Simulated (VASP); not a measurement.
Set up this calculation in VASP 6.6.1, as the native input.

```yaml
Task: single point
Functional: LDA
Potentials_or_basis: VASP PAW PBE potentials, release 64 (Eu, Fe, P)
Cutoff: 520 eV
k_mesh: 14 × 14 × 14
Occupations: fermi-dirac, width 0.15 eV
Spin: collinear spin, ferromagnetic start
Starting_moments: "[7.0, 2.8, 2.8, 0.0, 0.0] μB"
Hubbard_terms: Eu f U = 6.0 eV
Dipole_correction: no
Further_INCAR_settings: ALGO = Normal; EDIFF = 1e-07; NBANDS = 34
```

The structure of EuFe2P2 lies in POSCAR:

```
EuFe2P2
1.0
   -1.8879861626      1.8879861626      5.4011464988
    1.8879861626     -1.8879861626      5.4011464988
    1.8879861626      1.8879861626     -5.4011464988
Eu Fe P
1 2 2
Direct
    0.0000000000      0.0000000000      0.0000000000
    0.7500000000      0.2500000000      0.5000000000
    0.2500000000      0.7500000000      0.5000000000
    0.6506911700      0.6506911700      0.0000000000
    0.3493088300      0.3493088300      0.0000000000
```

One way to write it, as run:

INCAR

```
SYSTEM = EuFe2P2
PREC = Accurate
ENCUT = 520
EDIFF = 1E-7
ISMEAR = -1
SIGMA = 0.15
LREAL = .FALSE.
LASPH = .TRUE.
NELM = 150
ALGO = Normal
ISIF = 2
LWAVE = .FALSE.
LCHARG = .FALSE.
ISPIN = 2
MAGMOM = 7 2.8 2.8 0 0
LORBIT = 11
LMAXMIX = 6
LDAU = .TRUE.
LDAUTYPE = 2
LDAUL = 3 -1 -1
LDAUU = 6 0 0
LDAUJ = 0 0 0
LDAUPRINT = 1
GGA = CA
NBANDS = 34
KPAR = 4
```

KPOINTS

```
regular mesh
0
G
  14 14 14
  0 0 0
```

Potentials or basis: VASP PAW PBE potentials, release 64 (Eu, Fe, P).

The run is started by

```sh
$ cat potpaw_PBE.64/Eu/POTCAR potpaw_PBE.64/Fe/POTCAR potpaw_PBE.64/P/POTCAR > POTCAR
$ mpirun -np 4 vasp_std > vasp.out
```

Results of the run:

```json
{"Pressure": "-3.5 GPa", "Largest force": "0.119 eV/Å", "Net moment": "6.96 μB per cell", "Site moments": "Eu +6.71; Fe -0.03; P -0.02 μB", "Valence electrons inside the program's atomic spheres": "Eu 14.86; Fe 7.75; P 2.52"}
```

Caveat: the PAW data sets were made with another functional, which shifts forces and pressure a little; only a ferromagnetic start was run, and an antiferromagnetic order may lie lower in energy.

Wall time 16 min on 4 MPI ranks on AMD EPYC 9R45 96-Core Processor (Zen 5), with other jobs on the host, peak memory 1.1 GiB a rank.
